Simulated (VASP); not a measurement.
## CrPbO3: accuracy against cost in the PAW data sets and k-mesh

Aim: find what the PAW data sets and k-mesh change for CrPbO3, and what they cost. The series runs use PBEsol. The PAW data sets tried: minimal 64: Cr Pb O; recommended 64: Cr_pv Pb_d O; recommended 54: Cr_pv Pb_d O; semicore 64: Cr_sv Pb_d O; gw 64: Cr_sv_GW Pb_d_GW O_GW; hard 64: Cr_pv Pb_d O_h; soft 64: Cr_pv Pb_d O_s. The k-mesh tried: 2 2 2; 3 3 3; 4 4 4; 5 5 5; 7 7 7; 9 9 9; 11 11 11. The start is a computed cell from the Materials Project.

Program: VASP 6.6.1. Level of theory: PBEsol, spin-polarised from a ferromagnetic start (one magnetic atom a cell); plane waves and PAW (Cr, Pb, O), in the first sound run; inputs show where later runs differ. Results are calculated unless marked as measured.

## 1. The structure

It takes space group Pm-3m (No. 221, cubic). The conventional cell has a = 3.917 Å, b = 3.917 Å, c = 3.917 Å, α = 90.00°, β = 90.00°, γ = 90.00°. Nearest to Cr lie 6 O at 1.96 Å. Nearest to Pb lie 12 O at 2.77 Å. Nearest to O lie 2 Cr at 1.96 Å and 4 Pb at 2.77 Å. Farther neighbours and most contacts between anions are not listed.

As a file:

```cif
data_structure
_symmetry_space_group_name_H-M 'P 1'
_symmetry_Int_Tables_number 1
_cell_length_a 3.9171
_cell_length_b 3.9171
_cell_length_c 3.9171
_cell_angle_alpha 90.000
_cell_angle_beta 90.000
_cell_angle_gamma 90.000
_cell_volume 60.10
loop_
_atom_site_label
_atom_site_type_symbol
_atom_site_fract_x
_atom_site_fract_y
_atom_site_fract_z
_atom_site_occupancy
Cr1 Cr 0.00000 0.00000 0.00000 1
Pb2 Pb 0.50000 0.50000 0.50000 1
O3 O 0.00000 0.00000 0.50000 1
O4 O 0.00000 0.50000 0.00000 1
O5 O 0.50000 0.00000 0.00000 1
```

## 2. PAW data sets: minimal 64: Cr Pb O

Data sets differ in which electrons are valence and how hard the partial waves are. PBEsol restores the gradient expansion of exchange and is tuned for the cells of solids.

INCAR

```
SYSTEM = CrPbO3
PREC = Accurate
ENCUT = 520
EDIFF = 1E-06
NELM = 100
ISMEAR = -1
SIGMA = 0.05
LREAL = .FALSE.
ALGO = Normal
GGA = PS
NBANDS = 24
ISPIN = 2
MAGMOM = 3 0 0 0 0
LASPH = .TRUE.
LMAXMIX = 4
LORBIT = 11
LWAVE = .FALSE.
LCHARG = .FALSE.
KPAR = 4
ISIF = 2
```

POSCAR

```
CrPbO3
1.0
    3.9170570000      0.0000000000      0.0000000000
    0.0000000000      3.9170570000      0.0000000000
    0.0000000000      0.0000000000      3.9170570000
Cr Pb O
1 1 3
Direct
    0.0000000000      0.0000000000      0.0000000000
    0.5000000000      0.5000000000      0.5000000000
    0.0000000000      0.0000000000      0.5000000000
    0.0000000000      0.5000000000      0.0000000000
    0.5000000000      0.0000000000      0.0000000000
```

KPOINTS

```
Automatic mesh
0
Gamma
6 6 6
0 0 0
```

Potentials, in the order of the species: Cr, Pb and O (PBE family, release 64).

Command:

```sh
> mpirun -np 4 vasp_std
```

The program printed:

```text
[banner, memory and clock lines left out]
running    4 mpi-ranks, on    1 nodes
 distrk:  each k-point on    1 cores,    4 groups
 distr:  one band on    1 cores,    1 groups

 POSCAR found type information on POSCAR CrPbO
 POSCAR found :  3 types and       5 ions
|                                                                             |
|               ----> ADVICE to this user running VASP <----                  |
|                                                                             |
|     You enforced a specific xc type in the INCAR file but a different       |
|     [... a line on the potential file left out ...]
|     I HOPE YOU KNOW WHAT YOU ARE DOING!                                     |
|                                                                             |

 LDA part: xc-table for (Slater+PW92), standard interpolation
 POSCAR, INCAR and KPOINTS ok, starting setup
 FFT: planning ... GRIDC
 FFT: planning ... GRID_SOFT
 FFT: planning ... GRID
 WAVECAR not read
 entering main loop
       N       E                     dE             d eps       ncg     rms          rms(c)
DAV:   1     0.225011810114E+03    0.22501E+03   -0.12434E+04  1944   0.115E+03
DAV:   2    -0.192959523790E+02   -0.24431E+03   -0.21712E+03  2128   0.288E+02
DAV:   3    -0.469385836184E+02   -0.27643E+02   -0.26789E+02  2400   0.108E+02
DAV:   4    -0.476556597210E+02   -0.71708E+00   -0.71554E+00  2208   0.189E+01
DAV:   5    -0.476748207916E+02   -0.19161E-01   -0.19158E-01  2408   0.303E+00    0.298E+01
DAV:   6    -0.487142003150E+02   -0.10394E+01   -0.10173E+02  2208   0.839E+01    0.510E+01
DAV:   7    -0.393790964404E+02    0.93351E+01   -0.11920E+02  2240   0.147E+02    0.131E+01
DAV:   8    -0.379379728904E+02    0.14411E+01   -0.48155E+00  2640   0.196E+01    0.692E+00
DAV:   9    -0.376294394056E+02    0.30853E+00   -0.87635E-01  2624   0.109E+01    0.409E+00
DAV:  10    -0.376244268589E+02    0.50125E-02   -0.69216E-02  2528   0.205E+00    0.236E+00
DAV:  11    -0.376143042077E+02    0.10123E-01   -0.40104E-02  2496   0.233E+00    0.531E-01
DAV:  12    -0.376129527743E+02    0.13514E-02   -0.88428E-03  2784   0.110E+00    0.235E-01
DAV:  13    -0.376128022055E+02    0.15057E-03   -0.26523E-03  2640   0.612E-01    0.127E-01
DAV:  14    -0.376127934131E+02    0.87924E-05   -0.10572E-04  2648   0.108E-01    0.600E-02
DAV:  15    -0.376127917560E+02    0.16571E-05   -0.11956E-05  2528   0.374E-02    0.347E-02
DAV:  16    -0.376127928069E+02   -0.10509E-05   -0.56967E-06  2416   0.249E-02    0.138E-02
DAV:  17    -0.376127926623E+02    0.14462E-06   -0.32015E-06  1592   0.230E-02
   1 F= -.37612793E+02 E0= -.37599887E+02  d E =-.258104E-01  mag=     2.0000
```

Elapsed: 18 s, on 4 MPI ranks of AMD EPYC 7R43, shared host; peak memory 0.78 GiB; 65 s of CPU time.

The logs omit lines about the potential files and the build; timing stands in the text.

Parts of OUTCAR (step 2):

```text
ion  position               nearest neighbor table
   1  0.000  0.000  0.000-   3 1.96   4 1.96   5 1.96   3 1.96   4 1.96   5 1.96   2 3.39   2 3.39
                             2 3.39   2 3.39   2 3.39   2 3.39   2 3.39   2 3.39
   2  0.500  0.500  0.500-   3 2.77   4 2.77   5 2.77   4 2.77   5 2.77   3 2.77   5 2.77   5 2.77
                             3 2.77   4 2.77   4 2.77   3 2.77   1 3.39   1 3.39   1 3.39   1 3.39
   3  0.000  0.000  0.500-   1 1.96   1 1.96   2 2.77   2 2.77   2 2.77   2 2.77
   4  0.000  0.500  0.000-   1 1.96   1 1.96   2 2.77   2 2.77   2 2.77   2 2.77
   5  0.500  0.000  0.000-   1 1.96   1 1.96   2 2.77   2 2.77   2 2.77   2 2.77

  LATTYP: Found a simple cubic cell.
 ALAT       =     3.9170570000

 Subroutine GETGRP returns: Found 48 space group operations
 (whereof 48 operations were pure point group operations)

The static configuration has the point symmetry O_h .

 Found     20 irreducible k-points:

   k-points           NKPTS =     20   k-points in BZ     NKDIM =     20   number of bands    NBANDS=     24

   dimension x,y,z NGX =    30 NGY =   30 NGZ =   30
   dimension x,y,z NGXF=    60 NGYF=   60 NGZF=   60

   ENCUT  =  520.0 eV  38.22 Ry    6.18 a.u.   7.28  7.28  7.28*2*pi/ulx,y,z

   NELECT =      28.0000    total number of electrons

 k-points in reciprocal lattice and weights: Automatic mesh
   0.00000000  0.00000000  0.00000000       0.005
   0.16666667  0.00000000  0.00000000       0.028
   0.33333333  0.00000000  0.00000000       0.028
   0.50000000  0.00000000  0.00000000       0.014
   0.16666667  0.16666667  0.00000000       0.056
   0.33333333  0.16666667  0.00000000       0.111
   0.50000000  0.16666667  0.00000000       0.056
   0.33333333  0.33333333  0.00000000       0.056
   0.50000000  0.33333333  0.00000000       0.056
[...]
0.50000000  0.50000000  0.33333333       0.028
   0.50000000  0.50000000  0.50000000       0.005

 average (electrostatic) potential at core
       1 -44.7173       2 -42.0128       3 -70.0794       4 -70.0794       5 -70.0794

 E-fermi :   4.7824

 spin component 1
 k-point     1 :       0.0000    0.0000    0.0000
  band No.  band energies     occupation
    ...
     12       3.0057      1.00000
     13       3.0057      1.00000
     14       3.0256      1.00000
     15       3.0256      1.00000
     16       3.0257      1.00000
     17       4.9588      0.02853
     18       4.9590      0.02840
     19      11.8368      0.00000
     20      11.8368      0.00000
     21      11.8368      0.00000
    ...

 k-point     2 :       0.1667    0.0000    0.0000
  band No.  band energies     occupation
    ...
     12       2.9264      1.00000
     13       2.9264      1.00000
     14       3.0258      1.00000
     15       3.8440      1.00000
     16       3.8441      1.00000
     17       4.9590      0.02840
     18       5.8616      0.00000
     19      10.2574      0.00000
     20      11.5061      0.00000
     21      11.5061      0.00000
    ...

 k-point     3 :       0.3333    0.0000    0.0000
  band No.  band energies     occupation
    ...
     12       3.0307      1.00000
     13       3.0307      1.00000
     14       3.3454      1.00000
     15       4.5511      0.99028
     16       4.5513      0.99026
     17       4.9591      0.02836
     18       6.8311      0.00000
     19       8.2074      0.00000
     20      10.8961      0.00000
     21      10.8961      0.00000
    ...

 k-point     4 :       0.5000    0.0000    0.0000
  band No.  band energies     occupation
    ...
     10       2.3762      1.00000
     11       3.0264      1.00000
     12       3.0904      1.00000
     13       3.0904      1.00000
     14       4.1770      0.99999
     15       4.8218      0.31235
     16       4.8220      0.31174
     17       4.9591      0.02835
     18       6.7219      0.00000
     19       7.5160      0.00000
    ...

 k-point     5 :       0.1667    0.1667    0.0000
  band No.  band energies     occupation
    ...
     12       2.7965      1.00000
     13       3.0051      1.00000
     14       3.8437      1.00000
     15       3.8876      1.00000
     16       4.1324      1.00000
     17       5.4164      0.00000
     18       6.3134      0.00000
     19       9.8421      0.00000
     20      10.6175      0.00000
     21      11.1715      0.00000
    ...

 k-point     6 :       0.3333    0.1667    0.0000
  band No.  band energies     occupation
    ...
     12       2.7899      1.00000
     13       3.4129      1.00000
     14       3.9132      1.00000
     15       4.5741      0.98471
     16       4.7651      0.58553
     17       5.5141      0.00000
     18       7.2495      0.00000
     19       8.3965      0.00000
     20      10.2954      0.00000
     21      10.5482      0.00000
    ...

  Total       -4.8223877     -4.8223877     -4.8223877     -0.0000000      0.0000000     -0.0000000
  in kB     -128.5562012   -128.5562012   -128.5562012     -0.0000000      0.0000000     -0.0000000
  external PRESSURE =    -128.5562012 kB  Pullay stress =       0.0000000 kB

  energy-cutoff  :      520.00
  volume of cell :       60.10
      direct lattice vectors                 reciprocal lattice vectors
     3.917057000  0.000000000  0.000000000     0.255293706  0.000000000  0.000000000
     0.000000000  3.917057000  0.000000000     0.000000000  0.255293706  0.000000000
     0.000000000  0.000000000  3.917057000     0.000000000  0.000000000  0.255293706

 POSITION                                       TOTAL-FORCE (eV/Angst)
 -----------------------------------------------------------------------------------
      0.00000      0.00000      0.00000         0.000000      0.000000      0.000000
      1.95853      1.95853      1.95853         0.000000      0.000000      0.000000
      0.00000      0.00000      1.95853         0.000000      0.000000      0.000000
      0.00000      1.95853      0.00000         0.000000      0.000000      0.000000
      1.95853      0.00000      0.00000         0.000000      0.000000      0.000000
 -----------------------------------------------------------------------------------
    total drift:                                0.000000     -0.000000      0.000000

  FREE ENERGIE OF THE ION-ELECTRON SYSTEM (eV)
  ---------------------------------------------------
  free  energy   TOTEN  =       -37.6127926623 eV

  energy  without entropy=      -37.5869822585  energy(sigma->0) =      -37.59988746

 total charge
# of ion       s       p       d       tot
------------------------------------------
    1        0.431   0.769   4.200   5.400
    2        1.820   0.720   0.146   2.686
    3        1.566   3.379   0.000   4.945
    4        1.566   3.379   0.000   4.945
    5        1.566   3.379   0.000   4.945
--------------------------------------------------
tot          6.949  11.626   4.346  22.921

 magnetization (x)
# of ion       s       p       d       tot
------------------------------------------
    1        0.007   0.011   1.982   2.000
    2       -0.022   0.023   0.000   0.001
    3       -0.001  -0.028   0.000  -0.030
    4       -0.001  -0.028   0.000  -0.030
    5       -0.001  -0.028   0.000  -0.030
--------------------------------------------------
tot         -0.019  -0.051   1.982   1.913

[... 6 further parts left out ...]
```

The cell holds one magnetic atom, so no antiferromagnetic order fits into it. Experiment finds antiferromagnetic order in this phase (below 200 K, arxiv:2410.11649), so this ferromagnetic run describes another state. The k-mesh is coarse for a metal. The PAW data sets were made with PBE, which is usual practice but a small mismatch for other functionals. Oxides and halides of Cr are often magnetic insulators, and a metal at this level, without U or exact exchange, may be an artefact. The data sets Cr and Pb keep the semicore shell frozen, which is cheaper and a little less accurate.

Numbers from this step:

| Property | Result |
| --- | --- |
| SCF cycles | 17 |
| electrons | 28 |
| bands | 24 |
| irreducible k-points | 20 |
| symmetry operations | 48 |
| free energy (TOTEN) | -37.61 eV |
| energy at zero smearing | -37.60 eV |
| Fermi energy | 4.782 eV |
| pressure | -12.86 GPa |
| moment of the cell, from the last line of the log | 2 μB |
| metallic | yes |

Spin moment in the PAW sphere by atom:

```csv
atom,spin moment in the PAW sphere (μB)
Cr1,2.00
Pb2,0.00
O3,-0.03
O4,-0.03
O5,-0.03
```

The series starts at -7.5200 eV an atom and -12.86 GPa, after 17 cycles in 18 s.

## 3. PAW data sets: recommended 64: Cr pv Pb d O

This step: PBEsol, spin-polarised from a ferromagnetic start (one magnetic atom a cell); plane waves and PAW (Cr_pv, Pb_d, O) (VASP 6.6.1).

Edit INCAR of step 2 so:

```diff
@@ -10,3 +10,3 @@
 GGA = PS
-NBANDS = 24
+NBANDS = 32
 ISPIN = 2
```

POSCAR is that of step 2.

KPOINTS is that of step 2.

PAW data sets: Cr_pv, Pb_d and O (PBE family, release 64).

Command:

```sh
> mpirun -np 4 vasp_std
```

The program printed:

```text
[banner, memory and clock lines left out]
running    4 mpi-ranks, on    1 nodes
[...]
[... a notice as in an earlier step ...]

 LDA part: xc-table for (Slater+PW92), standard interpolation
 POSCAR, INCAR and KPOINTS ok, starting setup
[...]
entering main loop
       N       E                     dE             d eps       ncg     rms          rms(c)
DAV:   1     0.530434651489E+03    0.53043E+03   -0.22420E+04  2568   0.163E+03
DAV:   2     0.807488502460E+01   -0.52236E+03   -0.48154E+03  2808   0.469E+02
DAV:   3    -0.455246788062E+02   -0.53600E+02   -0.52076E+02  3056   0.163E+02
DAV:   4    -0.473506368646E+02   -0.18260E+01   -0.18171E+01  3080   0.315E+01
[...]
DAV:  15    -0.375821846512E+02    0.32329E-06   -0.84409E-05  3616   0.739E-02    0.159E-02
DAV:  16    -0.375821853759E+02   -0.72464E-06   -0.10218E-05  3040   0.202E-02    0.833E-03
DAV:  17    -0.375821855577E+02   -0.18184E-06   -0.78154E-07  1888   0.977E-03
   1 F= -.37582186E+02 E0= -.37569342E+02  d E =-.256869E-01  mag=     1.9999
```

Elapsed: 21 s, on 4 MPI ranks; peak memory 0.77 GiB; 76 s of CPU time.

From OUTCAR (step 3):

```text
  Total       -4.3793381     -4.3793381     -4.3793381     -0.0000000     -0.0000000     -0.0000000
  in kB     -116.7452934   -116.7452934   -116.7452934     -0.0000000     -0.0000000     -0.0000000
  external PRESSURE =    -116.7452934 kB  Pullay stress =       0.0000000 kB

  FREE ENERGIE OF THE ION-ELECTRON SYSTEM (eV)
  ---------------------------------------------------
  free  energy   TOTEN  =       -37.5821855577 eV

  energy  without entropy=      -37.5564986382  energy(sigma->0) =      -37.56934210

 magnetization (x)
# of ion       s       p       d       tot
------------------------------------------
    1        0.007   0.012   1.966   1.986
    2       -0.022   0.014  -0.000  -0.009
    3       -0.001  -0.025   0.000  -0.026
    4       -0.001  -0.025   0.000  -0.026
    5       -0.001  -0.025   0.000  -0.026
--------------------------------------------------
tot         -0.018  -0.049   1.966   1.898

[... 2 parts as in an earlier step ...]

[... 2 further parts left out ...]
[key lines of the parts left out:]
E-fermi :   6.6548
```

With 44 valence electrons the pressure is -11.67 GPa, +1.18 GPa from the first of the series, after 17 cycles in 21 s.

## 4. PAW data sets: recommended 54: Cr pv Pb d O

INCAR is that of step 3.

POSCAR is that of step 3.

KPOINTS is that of step 3.

The projector-augmented-wave data sets are Cr_pv, Pb_d and O (PBE family, release 54).

Command:

```sh
> mpirun -np 4 vasp_std
```

The program printed:

```text
[... set-up lines as in an earlier step ...]
 entering main loop
       N       E                     dE             d eps       ncg     rms          rms(c)
[... 17 cycles as in an earlier step ...]
   1 F= -.37582186E+02 E0= -.37569342E+02  d E =-.256869E-01  mag=     1.9999
```

Elapsed: 22 s, on 4 MPI ranks; peak memory 0.79 GiB; 78 s of CPU time.

Parts of OUTCAR (step 4):

```text
[... 7 parts as in an earlier step ...]

[... 1 further part left out ...]
[key lines of the parts left out:]
E-fermi :   6.6548
```

With 44 valence electrons the pressure is -11.67 GPa, +1.18 GPa from the first of the series, after 17 cycles in 22 s.

## 5. PAW data sets: semicore 64: Cr sv Pb d O

This step: PBEsol, spin-polarised from a ferromagnetic start (one magnetic atom a cell); plane waves and PAW (Cr_sv, Pb_d, O) (VASP 6.6.1).

Edit INCAR of step 4 so:

```diff
@@ -10,3 +10,3 @@
 GGA = PS
-NBANDS = 32
+NBANDS = 33
 ISPIN = 2
```

POSCAR is that of step 4.

KPOINTS is that of step 4.

The projector-augmented-wave data sets are Cr_sv, Pb_d and O (PBE family, release 64).

Command:

```sh
> mpirun -np 4 vasp_std
```

The program printed:

```text
[... set-up lines as in an earlier step ...]
 entering main loop
       N       E                     dE             d eps       ncg     rms          rms(c)
DAV:   1     0.565434077755E+03    0.56543E+03   -0.23715E+04  3420   0.182E+03
DAV:   2     0.248362115113E+02   -0.54060E+03   -0.51348E+03  2666   0.575E+02
DAV:   3    -0.437728440987E+02   -0.68609E+02   -0.65614E+02  3582   0.211E+02
DAV:   4    -0.472593573673E+02   -0.34865E+01   -0.34692E+01  4287   0.506E+01
[...]
DAV:  14    -0.377360259022E+02   -0.35442E-05   -0.42306E-05  3587   0.507E-02    0.526E-02
DAV:  15    -0.377360219406E+02    0.39616E-05   -0.10468E-05  4033   0.349E-02    0.290E-02
DAV:  16    -0.377360214686E+02    0.47207E-06   -0.10281E-06  2236   0.113E-02
   1 F= -.37736021E+02 E0= -.37723195E+02  d E =-.256523E-01  mag=     2.0001
```

Run time: 23 s. Hardware: 4 MPI ranks; peak memory 0.78 GiB.

OUTCAR, selected parts (step 5):

```text
  Total       -4.6749227     -4.6749227     -4.6749227     -0.0000000     -0.0000000      0.0000000
  in kB     -124.6250496   -124.6250496   -124.6250496     -0.0000000     -0.0000000      0.0000000
  external PRESSURE =    -124.6250496 kB  Pullay stress =       0.0000000 kB

  FREE ENERGIE OF THE ION-ELECTRON SYSTEM (eV)
  ---------------------------------------------------
  free  energy   TOTEN  =       -37.7360214686 eV

  energy  without entropy=      -37.7103691583  energy(sigma->0) =      -37.72319531

 magnetization (x)
# of ion       s       p       d       tot
------------------------------------------
    1        0.006   0.006   1.851   1.863
    2       -0.022   0.014  -0.000  -0.009
    3       -0.001  -0.024   0.000  -0.025
    4       -0.001  -0.024   0.000  -0.025
    5       -0.001  -0.024   0.000  -0.025
--------------------------------------------------
tot         -0.020  -0.053   1.851   1.779

[... 2 parts as in an earlier step ...]

[... 2 further parts left out ...]
[key lines of the parts left out:]
E-fermi :   7.2703
```

With 46 valence electrons the pressure is -12.46 GPa, +0.39 GPa from the first of the series, after 16 cycles in 23 s.

(Continued in part 2 of 3.)

[Lines on the potential files, build, host, timing and source positions are cut from VASP's logs without a mark.]

[Logs are printed without paths, hosts, clocks, repeated set-up lines and the standing remarks that a program may print on its own settings, such as how far it seeks lower states.]

[Hosts, paths, dates, database ids (printed as entryN), source tags and the programs' standing remarks are cut or masked in the printed files.]

[A measured line is paired with the nearest computed mode of its activity, which favours agreement.]

[In band tables of VASP the shares of atoms and orbitals are scaled to a sum of 1 inside the atoms' spheres.]
